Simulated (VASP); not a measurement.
# TlSn (P4/mmm) in VASP: single point with r2SCAN

Aim: the single point of TlSn with r2SCAN.

Everything below comes from runs of VASP 6.6.1. Logs are shortened: lines on timing, memory, paths and dates and some standing lists are left out, and cuts for length are marked.

### Step 1. The cell of the first run

Symmetry: P4/mmm, No. 123, tetragonal system. Conventional cell: a = 3.635 Å, b = 3.635 Å, c = 4.399 Å, α = 90.00°, β = 90.00°, γ = 90.00°. Tl (site symmetry 4/mmm) has 8 Sn at 3.38 Å and 6 Tl at 3.63 to 4.40 Å within 4.4 Å. Within 4.4 Å of Sn (site symmetry 4/mmm) lie 8 Tl at 3.38 Å and 6 Sn at 3.63 to 4.40 Å.

### Step 2. Single point, r2SCAN

File POSCAR:

```
TlSn
1.0
    5.1405930000      0.0000000000      0.0000000000
    0.0000000000      5.1405930000      0.0000000000
    0.0000000000      0.0000000000      4.3994710000
Tl Sn
2 2
Direct
    0.5000000000      0.5000000000      0.0000000000
    0.0000000000      0.0000000000      0.0000000000
    0.0000000000      0.5000000000      0.5000000000
    0.5000000000      0.0000000000      0.5000000000
```

File INCAR.step1:

```
ALGO = Normal
EDIFF = 1E-4
ENCUT = 520
GGA = PE
ISMEAR = -1
LASPH = True
LCHARG = False
LREAL = False
LWAVE = True
NBANDS = 35
NELM = 80
PREC = Accurate
SIGMA = 0.0658
```

File INCAR.step2:

```
ALGO = Normal
EDIFF = 1E-6
ENCUT = 520
ISIF = 2
ISMEAR = -1
ISTART = 1
LASPH = True
LCHARG = False
LMIXTAU = True
LREAL = False
LWAVE = False
METAGGA = R2SCAN
NBANDS = 35
NELM = 80
PREC = Accurate
SIGMA = 0.0658
```

File KPOINTS:

```
k-points
0
Gamma
  4 4 4
```

Potentials or basis: VASP PAW PBE potentials, release 64 (Tl_d, Sn_d).

On the command line:

```console
> cat potpaw_PBE.64/Tl_d/POTCAR potpaw_PBE.64/Sn_d/POTCAR > POTCAR
> cp INCAR.step1 INCAR
> mpirun -np 1 vasp_std > vasp.out
> cp INCAR.step2 INCAR
> mpirun -np 1 vasp_std > vasp.out
```

OUTCAR:

```text
EDIFF = 1E-6
   ENCUT = 520
   ISIF = 2
   ISMEAR = -1
   ISTART = 1
   LASPH = True
   LREAL = False
   METAGGA = R2SCAN
   NELM = 80
   PREC = Accurate

 ion  position               nearest neighbor table
   1  0.500  0.500  0.000-   3 3.38   4 3.38   3 3.38   4 3.38   4 3.38   4 3.38   3 3.38   3 3.38
                             2 3.63   2 3.63   2 3.63   2 3.63
   2  0.000  0.000  0.000-   3 3.38   4 3.38   3 3.38   4 3.38   3 3.38   3 3.38   4 3.38   4 3.38
                             1 3.63   1 3.63   1 3.63   1 3.63
   3  0.000  0.500  0.500-   1 3.38   2 3.38   1 3.38   2 3.38   2 3.38   2 3.38   1 3.38   1 3.38
                             4 3.63   4 3.63   4 3.63   4 3.63
   4  0.500  0.000  0.500-   1 3.38   2 3.38   1 3.38   2 3.38   1 3.38   1 3.38   2 3.38   2 3.38
                             3 3.63   3 3.63   3 3.63   3 3.63
[... 7 lines left out ...]
 A1 = (   5.1405930000,   0.0000000000,   0.0000000000)
 A2 = (   0.0000000000,   5.1405930000,   0.0000000000)
 A3 = (   0.0000000000,   0.0000000000,   4.3994710000)

Analysis of symmetry for initial positions (statically):
=====================================================================
 Subroutine PRICEL returns following result:

  LATTYP: Found a simple tetragonal cell.
 ALAT       =     3.6349481696
 C/A-ratio  =     1.2103256483

  Lattice vectors:

 A1 = (   2.5702965000,  -2.5702965000,   0.0000000000)
 A2 = (   2.5702965000,   2.5702965000,   0.0000000000)
 A3 = (   0.0000000000,   0.0000000000,   4.3994710000)

   2 primitive cells build up your supercell.

 Routine SETGRP: Setting up the symmetry group for a
 simple tetragonal supercell.

 Subroutine GETGRP returns: Found 16 space group operations
 (whereof 16 operations were pure point group operations)
 out of a pool of 16 trial point group operations.

The static configuration has the point symmetry D_4h.

Analysis of symmetry for dynamics (positions and initial velocities):
=====================================================================
 Subroutine PRICEL returns following result:

  LATTYP: Found a simple tetragonal cell.
 ALAT       =     3.6349481696
 C/A-ratio  =     1.2103256483

  Lattice vectors:

 A1 = (   2.5702965000,  -2.5702965000,   0.0000000000)
 A2 = (   2.5702965000,   2.5702965000,   0.0000000000)
 A3 = (   0.0000000000,   0.0000000000,   4.3994710000)

   2 primitive cells build up your supercell.

[... 97 lines left out ...]
   LASPH  =      T    aspherical Exc in radial PAW
   ENCUT  =  520.0 eV  38.22 Ry    6.18 a.u.   9.56  9.56  8.18*2*pi/ulx,y,z
   NELM   =     80;   NELMIN=  2; NELMDL=  0     # of ELM steps
   EDIFF  = 0.1E-05   stopping-criterion for ELM
   LREAL  =      F    real-space projection
   EDIFFG = 0.1E-04   stopping-criterion for IOM
   NSW    =      0    number of steps for IOM
   IBRION =     -1    ionic relax: 0-MD 1-quasi-New 2-CG
   NFREE  =      0    steps in history (QN), initial steepest desc. (CG)
   ISIF   =      2    stress and relaxation
   ISYM   =      2    0-nonsym 1-usesym 2-fastsym
   POTIM  = 0.5000    time-step for ionic-motion
   TEBEG  =    0.0;   TEEND  =   0.0 temperature during run
   PSTRESS=    0.0 pullay stress
   NELECT =      54.0000    total number of electrons
   NUPDOWN=      -1.0000    fix difference up-down
   EMIN   =  10.00;   EMAX   =-10.00  energy-range for DOS
   EFERMI =   0.00;   METHOD = LEGACY
   ISMEAR =    -1;   SIGMA  =   0.07  broadening in eV -4-tet -1-fermi 0-gaus
   EFERMI_NEDOS =   21; number of points for ismear=-14 and -15
   IALGO  =     38    algorithm
   IMIX   =      4    mixing-type and parameters
     AMIX     =   0.40;   BMIX     =  1.00
     AMIX_MAG =   1.60;   BMIX_MAG =  1.00
  volume/ion in A,a.u.               =      29.06       196.14
  Fermi-wavevector in a.u.,A,eV,Ry     =   1.267838  2.395867 21.870186  1.607413
  Thomas-Fermi vector in A             =   2.400965
   LORBIT       =      0    0 simple, 1 ext, 2 COOP (PROOUT), +10 PAW based schemes
   METAGGA = R2SCAN    functional components
   LHFCALC =     F    Hartree Fock is set to
   AEXX    =    0.0000 exact exchange contribution
   IVDW    =     0    specifies the selected vdW correction
   LEPSILON=     F    determine dielectric tensor
   LRPA    =     F    only Hartree local field effects (RPA)
 non-spin polarized calculation
  energy-cutoff  :      520.00
  volume of cell :      116.26
 maximum number of plane-waves:      3168
 NGX is ok and might be reduce to    40
   NGX = 19   NGY = 19   NGZ = 17

 number of electron      53.9999976 magnetization

 Free energy of the ion-electron system (eV)
  ---------------------------------------------------
  ext. energy  EPLUGINS =         0.00000000
  ---------------------------------------------------
  free energy    TOTEN  =      -155.05982404 eV

  energy without entropy =     -155.02155036  energy(sigma->0) =     -155.04068720

 E-fermi :   6.6965     XC(G=0): -10.8209

 val. band max:        6.5326759139   @ k =   0.2500   0.0000   0.2500
 cond. band min:       6.7669038411   @ k =   0.0000   0.0000   0.5000
 fundamental gap:      0.2342279272
 Fermi energy:         6.6965329647

 k-point     1 :       0.0000    0.0000    0.0000
  band No.  band energies     occupation
      1     -15.4418      2.00000
      2     -15.4160      2.00000
      3     -15.4003      2.00000
      4     -15.3963      2.00000
      5     -15.3963      2.00000
      6     -15.3724      2.00000
[... 673 lines left out ...]
     34      14.1911      0.00000
     35      14.4861      0.00000

------------------------ aborting loop because EDIFF is reached ----------------------------------------

  FORCE on cell =-STRESS in cart. coord.  units (eV):
  Direction    XX          YY          ZZ          XY          YZ          ZX
  --------------------------------------------------------------------------------------
  -------------------------------------------------------------------------------------
  Total        0.7664438      0.7664438     -1.5553184      0.0000000      0.0000000      0.0000000
  in kB       10.5624340     10.5624340    -21.4339881      0.0000000      0.0000000      0.0000000
  external PRESSURE =      -0.1030400 kB  Pullay stress =       0.0000000 kB

 VOLUME and BASIS-vectors are now :
 -----------------------------------------------------------------------------
  energy-cutoff  :      520.00
  volume of cell :      116.26
      direct lattice vectors                 reciprocal lattice vectors
     5.140593000  0.000000000  0.000000000     0.194530086  0.000000000  0.000000000
     0.000000000  5.140593000  0.000000000     0.000000000  0.194530086  0.000000000
     0.000000000  0.000000000  4.399471000     0.000000000  0.000000000  0.227300055

 POSITION                                       TOTAL-FORCE (eV/Angst)
 -----------------------------------------------------------------------------------
      2.57030      2.57030      0.00000        -0.000000      0.000000      0.000000
      0.00000      0.00000      0.00000        -0.000000      0.000000      0.000000
      0.00000      2.57030      2.19974        -0.000000     -0.000000     -0.000000
      2.57030      0.00000      2.19974         0.000000      0.000000      0.000000
 -----------------------------------------------------------------------------------
    total drift:                               -0.000000     -0.000000     -0.000000

  FREE ENERGIE OF THE ION-ELECTRON SYSTEM (eV)
  ---------------------------------------------------
  free  energy   TOTEN  =      -155.0598240374 eV

  energy  without entropy=     -155.0215503644  energy(sigma->0) =     -155.04068720
```

OUTCAR.step1:

```text
EDIFF = 1E-4
   ENCUT = 520
   GGA = PE
   ISMEAR = -1
   LASPH = True
   LREAL = False
[... 925 lines left out ...]
      0.00000      0.00000      0.00000         0.000000     -0.000000      0.000000
      0.00000      2.57030      2.19974         0.000000      0.000000     -0.000000
      2.57030      0.00000      2.19974        -0.000000     -0.000000     -0.000000
 -----------------------------------------------------------------------------------
    total drift:                               -0.000000     -0.000000     -0.000000

  FREE ENERGIE OF THE ION-ELECTRON SYSTEM (eV)
  ---------------------------------------------------
  free  energy   TOTEN  =       -11.7300054888 eV

  energy  without entropy=      -11.6877502539  energy(sigma->0) =      -11.70887787
```

Run time: 96 s. Hardware: 1 thread of Intel Xeon 6975P-C (Granite Rapids), shared host; peak memory 0.27 GiB.

What came out:

```
Free energy            : -155.0598 eV
Pressure               : 0.0 GPa
Band gap on the k mesh : zero (bands 27 and 28 overlap by 5.06 eV)
```

Stress tensor (GPa, compression positive):
```
 1.06  0.00  0.00
 0.00  1.06  0.00
 0.00  0.00 -2.14
```

Caveat: the PAW data sets were made with another functional, which shifts forces and pressure a little; spin-orbit coupling is left out, which moves the levels of the heavy elements.

The gap in the log of VASP goes by the Fermi energy; the results here count the filled bands.